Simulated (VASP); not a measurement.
# TiMo (Cmmm) in VASP: a series of runs

Runs on TiMo. Level: PBEsol. Tasks: single point.

All numbers are computed with VASP 6.6.1; they aren't measurements. Logs are shortened: lines on timing, memory, paths and dates and some standing lists are left out, and cuts for length are marked.

## (1) The cell of the first run

It takes space group Cmmm (No. 65, orthorhombic). The conventional cell has a = 3.203 Å, b = 4.744 Å, c = 4.251 Å, α = 90.00°, β = 90.00°, γ = 90.00°. Ti (site symmetry mmm) has 4 Mo at 2.66 Å and 4 Ti at 2.86 Å as nearest neighbours. Mo (site symmetry mmm) has 4 Ti at 2.66 Å and 4 Mo at 2.86 Å as nearest neighbours.

The cell comes from a database or a generator and needn't be the stable form of this composition.

## (2) Single point, PBEsol (strain +0.0050 x Voigt [1, 1, 0, 0, 0, 0], atoms carried along)

The input, INCAR:

```
SYSTEM = TiMo
ALGO     = Normal         ! electronic algorithm
EDIFF    = 1E-6           ! SCF threshold, eV
ENCUT    = 520            ! plane-wave cutoff, eV
GGA      = PS             ! functional
ISIF     = 2              ! what is computed and relaxed
ISMEAR   = 0              ! smearing method
LASPH    = .TRUE.         ! aspherical terms in the spheres
LCHARG   = .TRUE.         ! write CHGCAR
LELF     = .TRUE.         ! ELF
LREAL    = .FALSE.        ! projectors in reciprocal space
LVHAR    = .TRUE.       
LWAVE    = .FALSE.        ! write WAVECAR
NBANDS   = 20             ! bands
NELM     = 100            ! most SCF steps
PREC     = Accurate       ! precision mode
SIGMA    = 0.15           ! smearing width, eV
```

The input, KPOINTS:

```
k-points
0
G
  18 18 12
  0 0 0
```

The input, POSCAR:

```
TiMo
1.0
    1.6015398600     -2.3722249590      0.0000000000
    1.6015398600      2.3722249590      0.0000000000
    0.0000000000      0.0000000000      4.2507215034
Ti Mo
1 1
Direct
    0.5000000000      0.5000000000      0.5000000000
    0.0000000000      0.0000000000      0.0000000000
```

Potentials or basis: VASP PAW PBE potentials, release 64 (Ti_sv, Mo_sv).

Run with:

```sh
$ cat potpaw_PBE.64/Ti_sv/POTCAR potpaw_PBE.64/Mo_sv/POTCAR > POTCAR
$ mpirun -np 1 vasp_std > vasp.out
```

OUTCAR:

```text
SYSTEM = TiMo
   EDIFF = 1E-6
   ENCUT = 520
   GGA = PS
   ISIF = 2
   ISMEAR = 0
   LASPH = .TRUE.
   LREAL = .FALSE.
   NELM = 100
   PREC = Accurate

 ion  position               nearest neighbor table
   1  0.500  0.500  0.500-   2 2.66   2 2.66   2 2.66   2 2.66   2 3.19   2 3.19   2 3.19   2 3.19

   2  0.000  0.000  0.000-   1 2.66   1 2.66   1 2.66   1 2.66   1 3.19   1 3.19   1 3.19   1 3.19

  LATTYP: Found a base centered orthorhombic cell.
 ALAT       =     3.2030797200
 B/A-ratio  =     1.4812150595
 C/A-ratio  =     1.3270732779

  Lattice vectors:

 A1 = (   1.6015398600,  -2.3722249590,   0.0000000000)
 A2 = (   1.6015398600,   2.3722249590,   0.0000000000)
 A3 = (   0.0000000000,   0.0000000000,   4.2507215034)

Analysis of symmetry for initial positions (statically):
=====================================================================
 Subroutine PRICEL returns:
 Original cell was already a primitive cell.

 Routine SETGRP: Setting up the symmetry group for a
 base centered orthorhombic supercell.

 Subroutine GETGRP returns: Found  8 space group operations
 (whereof  8 operations were pure point group operations)
 out of a pool of  8 trial point group operations.

The static configuration has the point symmetry D_2h.

Analysis of symmetry for dynamics (positions and initial velocities):
=====================================================================
 Subroutine PRICEL returns:
 Original cell was already a primitive cell.

 Routine SETGRP: Setting up the symmetry group for a
 base centered orthorhombic supercell.

 Subroutine GETGRP returns: Found  8 space group operations
 (whereof  8 operations were pure point group operations)
 out of a pool of  8 trial point group operations.

The dynamic configuration has the point symmetry D_2h.

 Subroutine INISYM returns: Found  8 space group operations
 (whereof  8 operations are pure point group operations),
 and found     1 'primitive' translations

----------------------------------------------------------------------------------------

                                     Primitive cell

  volume of cell :      32.2988

  direct lattice vectors                    reciprocal lattice vectors
     1.601539860 -2.372224959  0.000000000     0.312199535 -0.210772591  0.000000000
     1.601539860  2.372224959  0.000000000     0.312199535  0.210772591  0.000000000
     0.000000000  0.000000000  4.250721503     0.000000000  0.000000000  0.235254180

  length of vectors
     2.862233600  2.862233600  4.250721503     0.376687715  0.376687715  0.235254180

  position of ions in fractional coordinates (direct lattice)
     0.500000000  0.500000000  0.500000000
     0.000000000  0.000000000  0.000000000

  ion indices of the primitive-cell ions
   primitive index   ion index
                 1           1
                 2           2

----------------------------------------------------------------------------------------

 KPOINTS: k-points

Automatic generation of k-mesh.
 Grid dimensions read from file:
 generate k-points for:   18   18   12

 Generating k-lattice:

  Cartesian coordinates                     Fractional coordinates (reciprocal lattice)
     0.017344419 -0.011709588  0.000000000     0.055555556 -0.000000000  0.000000000
     0.017344419  0.011709588  0.000000000    -0.000000000  0.055555556  0.000000000
     0.000000000  0.000000000  0.019604515     0.000000000  0.000000000  0.083333333

  Length of vectors
     0.020927095  0.020927095  0.019604515

  Shift w.r.t. Gamma in fractional coordinates (k-lattice)
     0.000000000  0.000000000  0.000000000

 Subroutine IBZKPT returns following result:
 ===========================================

 Found    637 irreducible k-points:

 Following reciprocal coordinates:
            Coordinates               Weight
  0.000000  0.000000  0.000000      1.000000
  0.055556  0.000000  0.000000      4.000000
  0.111111  0.000000  0.000000      4.000000
  0.166667 -0.000000  0.000000      4.000000
  0.222222 -0.000000  0.000000      4.000000
  0.277778  0.000000  0.000000      4.000000
[... 16 lines left out ...]
 -0.277778  0.055556  0.000000      4.000000
 -0.222222  0.055556  0.000000      4.000000
 [... further k-points ...]
   k-points           NKPTS =    637   k-points in BZ     NKDIM =    637   number of bands    NBANDS=     20
   number of dos      NEDOS =    301   number of ions     NIONS =      2
   total plane-waves  NPLWV =  18432
   dimension x,y,z NGX =    24 NGY =   24 NGZ =   32
   dimension x,y,z NGXF=    48 NGYF=   48 NGZF=   64
   ions per type =               1   1
   NGX,Y,Z   is equivalent  to a cutoff of  13.94, 13.94, 12.52 a.u.
   NGXF,Y,Z  is equivalent  to a cutoff of  27.88, 27.88, 25.03 a.u.
 SYSTEM =  TiMo
   PREC   = accura    normal or accurate (medium, high low for compatibility)
   ISTART =      0    job   : 0-new  1-cont  2-samecut
   ICHARG =      2    charge: 1-file 2-atom 10-const
   ISPIN  =      1    spin polarized calculation?
   LNONCOLLINEAR =      F non collinear calculations
   LSORBIT =      F    spin-orbit coupling
   LASPH  =      T    aspherical Exc in radial PAW
   ENCUT  =  520.0 eV  38.22 Ry    6.18 a.u.   5.32  5.32  7.90*2*pi/ulx,y,z
   NELM   =    100;   NELMIN=  2; NELMDL= -5     # of ELM steps
   EDIFF  = 0.1E-05   stopping-criterion for ELM
   LREAL  =      F    real-space projection
   EDIFFG = 0.1E-04   stopping-criterion for IOM
   NSW    =      0    number of steps for IOM
   IBRION =     -1    ionic relax: 0-MD 1-quasi-New 2-CG
   NFREE  =      0    steps in history (QN), initial steepest desc. (CG)
   ISIF   =      2    stress and relaxation
   ISYM   =      2    0-nonsym 1-usesym 2-fastsym
   POTIM  = 0.5000    time-step for ionic-motion
   TEBEG  =    0.0;   TEEND  =   0.0 temperature during run
   PSTRESS=    0.0 pullay stress
   NELECT =      26.0000    total number of electrons
   NUPDOWN=      -1.0000    fix difference up-down
   EMIN   =  10.00;   EMAX   =-10.00  energy-range for DOS
   EFERMI =   0.00;   METHOD = LEGACY
   ISMEAR =     0;   SIGMA  =   0.15  broadening in eV -4-tet -1-fermi 0-gaus
   EFERMI_NEDOS =   21; number of points for ismear=-14 and -15
   IALGO  =     38    algorithm
   IMIX   =      4    mixing-type and parameters
     AMIX     =   0.40;   BMIX     =  1.00
     AMIX_MAG =   1.60;   BMIX_MAG =  1.00
  volume/ion in A,a.u.               =      16.15       108.98
  Fermi-wavevector in a.u.,A,eV,Ry     =   1.522897  2.877858 31.554838  2.319215
  Thomas-Fermi vector in A             =   2.631414
   LORBIT       =      0    0 simple, 1 ext, 2 COOP (PROOUT), +10 PAW based schemes
   GGA     = PS    functional components
   LHFCALC =     F    Hartree Fock is set to
   AEXX    =    0.0000 exact exchange contribution
   IVDW    =     0    specifies the selected vdW correction
   LEPSILON=     F    determine dielectric tensor
   LRPA    =     F    only Hartree local field effects (RPA)
 non-spin polarized calculation
 Gauss-broadening in eV      SIGMA  =   0.15
  energy-cutoff  :      520.00
  volume of cell :       32.30
 maximum number of plane-waves:       886
 NGX is ok and might be reduce to    24
   NGX = 11   NGY = 11   NGZ = 15

 number of electron      25.9999998 magnetization

 Free energy of the ion-electron system (eV)
  ---------------------------------------------------
  ext. energy  EPLUGINS =         0.00000000
  ---------------------------------------------------
  free energy    TOTEN  =       -20.27204999 eV

  energy without entropy =      -20.24668830  energy(sigma->0) =      -20.25936914

 E-fermi :  10.0181     XC(G=0): -12.6597

 val. band max:       10.0178630935   @ k =   0.2778   0.1111   0.0833
 cond. band min:      10.0183919467   @ k =   0.4444  -0.0000   0.0000
 fundamental gap:      0.0005288532
 Fermi energy:        10.0181492369

 k-point     1 :       0.0000    0.0000    0.0000
  band No.  band energies     occupation
      1     -50.2290      2.00000
      2     -46.1321      2.00000
      3     -24.5353      2.00000
      4     -24.0686      2.00000
      5     -23.9151      2.00000
      6     -22.2745      2.00000
[... 12 lines left out ...]
     19      13.0369      0.00000
     20      15.4299      0.00000

 k-point     2 :       0.0556    0.0000    0.0000
  band No.  band energies     occupation
      1     -50.2264      2.00000
      2     -46.1303      2.00000
      3     -24.5280      2.00000
      4     -24.0795      2.00000
      5     -23.9266      2.00000
      6     -22.2844      2.00000
[... 12 lines left out ...]
     19      13.1671      0.00000
     20      15.6348      0.00000

 k-point     3 :       0.1111    0.0000    0.0000
  band No.  band energies     occupation
      1     -50.2190      2.00000
      2     -46.1254      2.00000
      3     -24.5068      2.00000
      4     -24.1177      2.00000
      5     -23.9524      2.00000
      6     -22.3197      2.00000
[... 12 lines left out ...]
     19      13.3483      0.00000
     20      16.2181      0.00000

 k-point     4 :       0.1667   -0.0000    0.0000
  band No.  band energies     occupation
      1     -50.2076      2.00000
      2     -46.1179      2.00000
      3     -24.4737      2.00000
      4     -24.1909      2.00000
      5     -23.9766      2.00000
      6     -22.3815      2.00000
[... 12 lines left out ...]
     19      13.3431      0.00000
     20      17.0645      0.00000

 k-point     5 :       0.2222   -0.0000    0.0000
  band No.  band energies     occupation
      1     -50.1936      2.00000
      2     -46.1086      2.00000
      3     -24.4321      2.00000
      4     -24.2918      2.00000
      5     -23.9937      2.00000
      6     -22.4600      2.00000
[... 12 lines left out ...]
     19      13.2234      0.00000
     20      18.0537      0.00000
[... 353 lines left out ...]
      6     -22.6691      2.00000
[... 12 lines left out ...]
     19      13.9073      0.00000
     20      18.4710      0.00000

 k-point    22 :      -0.3333    0.0556    0.0000
  band No.  band energies     occupation
      1     -50.1658      2.00000
      2     -46.0893      2.00000
      3     -24.4920      2.00000
      4     -24.3650      2.00000
      5     -24.0250      2.00000
      6     -22.6020      2.00000
[... 12 lines left out ...]
     19      13.3742      0.00000
     20      19.7626      0.00000

 k-point    23 :      -0.2778    0.0556    0.0000
  band No.  band energies     occupation
      1     -50.1801      2.00000
      2     -46.0987      2.00000
      3     -24.4099      2.00000
      4     -24.3834      2.00000
      5     -24.0165      2.00000
      6     -22.5220      2.00000
[... 12 lines left out ...]
     19      13.3906      0.00000
     20      18.7302      0.00000

 k-point    24 :      -0.2222    0.0556    0.0000
  band No.  band energies     occupation
      1     -50.1948      2.00000
      2     -46.1085      2.00000
      3     -24.4530      2.00000
      4     -24.2702      2.00000
      5     -24.0070      2.00000
      6     -22.4385      2.00000
[... 12 lines left out ...]
     19      13.7150      0.00000
     20      17.6201      0.00000

 [... further k-points ...]
[... 5 lines left out ...]
  --------------------------------------------------------------------------------------
  -------------------------------------------------------------------------------------
  Total       -1.7385223     -1.8358483     -1.3134188      0.0000000      0.0000000      0.0000000
  in kB      -86.2391702    -91.0670148    -65.1519660      0.0000000      0.0000000      0.0000000
  external PRESSURE =     -80.8193837 kB  Pullay stress =       0.0000000 kB

 VOLUME and BASIS-vectors are now :
 -----------------------------------------------------------------------------
  energy-cutoff  :      520.00
  volume of cell :       32.30
      direct lattice vectors                 reciprocal lattice vectors
     1.601539860 -2.372224959  0.000000000     0.312199535 -0.210772591  0.000000000
     1.601539860  2.372224959  0.000000000     0.312199535  0.210772591  0.000000000
     0.000000000  0.000000000  4.250721503     0.000000000  0.000000000  0.235254180

 POSITION                                       TOTAL-FORCE (eV/Angst)
 -----------------------------------------------------------------------------------
      1.60154      0.00000      2.12536         0.000000      0.000000      0.000000
      0.00000      0.00000      0.00000         0.000000      0.000000      0.000000
 -----------------------------------------------------------------------------------
    total drift:                                0.000000      0.000000     -0.000000

  FREE ENERGIE OF THE ION-ELECTRON SYSTEM (eV)
  ---------------------------------------------------
  free  energy   TOTEN  =       -20.2720499858 eV

  energy  without entropy=      -20.2466883000  energy(sigma->0) =      -20.25936914
```

Run time: 1.7 min. Hardware: 1 thread of Intel Xeon 6975P-C (Granite Rapids), shared host; peak memory 0.49 GiB.

Results:

```yaml
Free_energy: -20.2720 eV
Pressure: -8.1 GPa
Band_gap_on_the_k_mesh: none (metal or under the smearing width)
```

Caveat: the PAW data sets were made with another functional, which shifts forces and pressure a little.

[end of part 1 of 2]
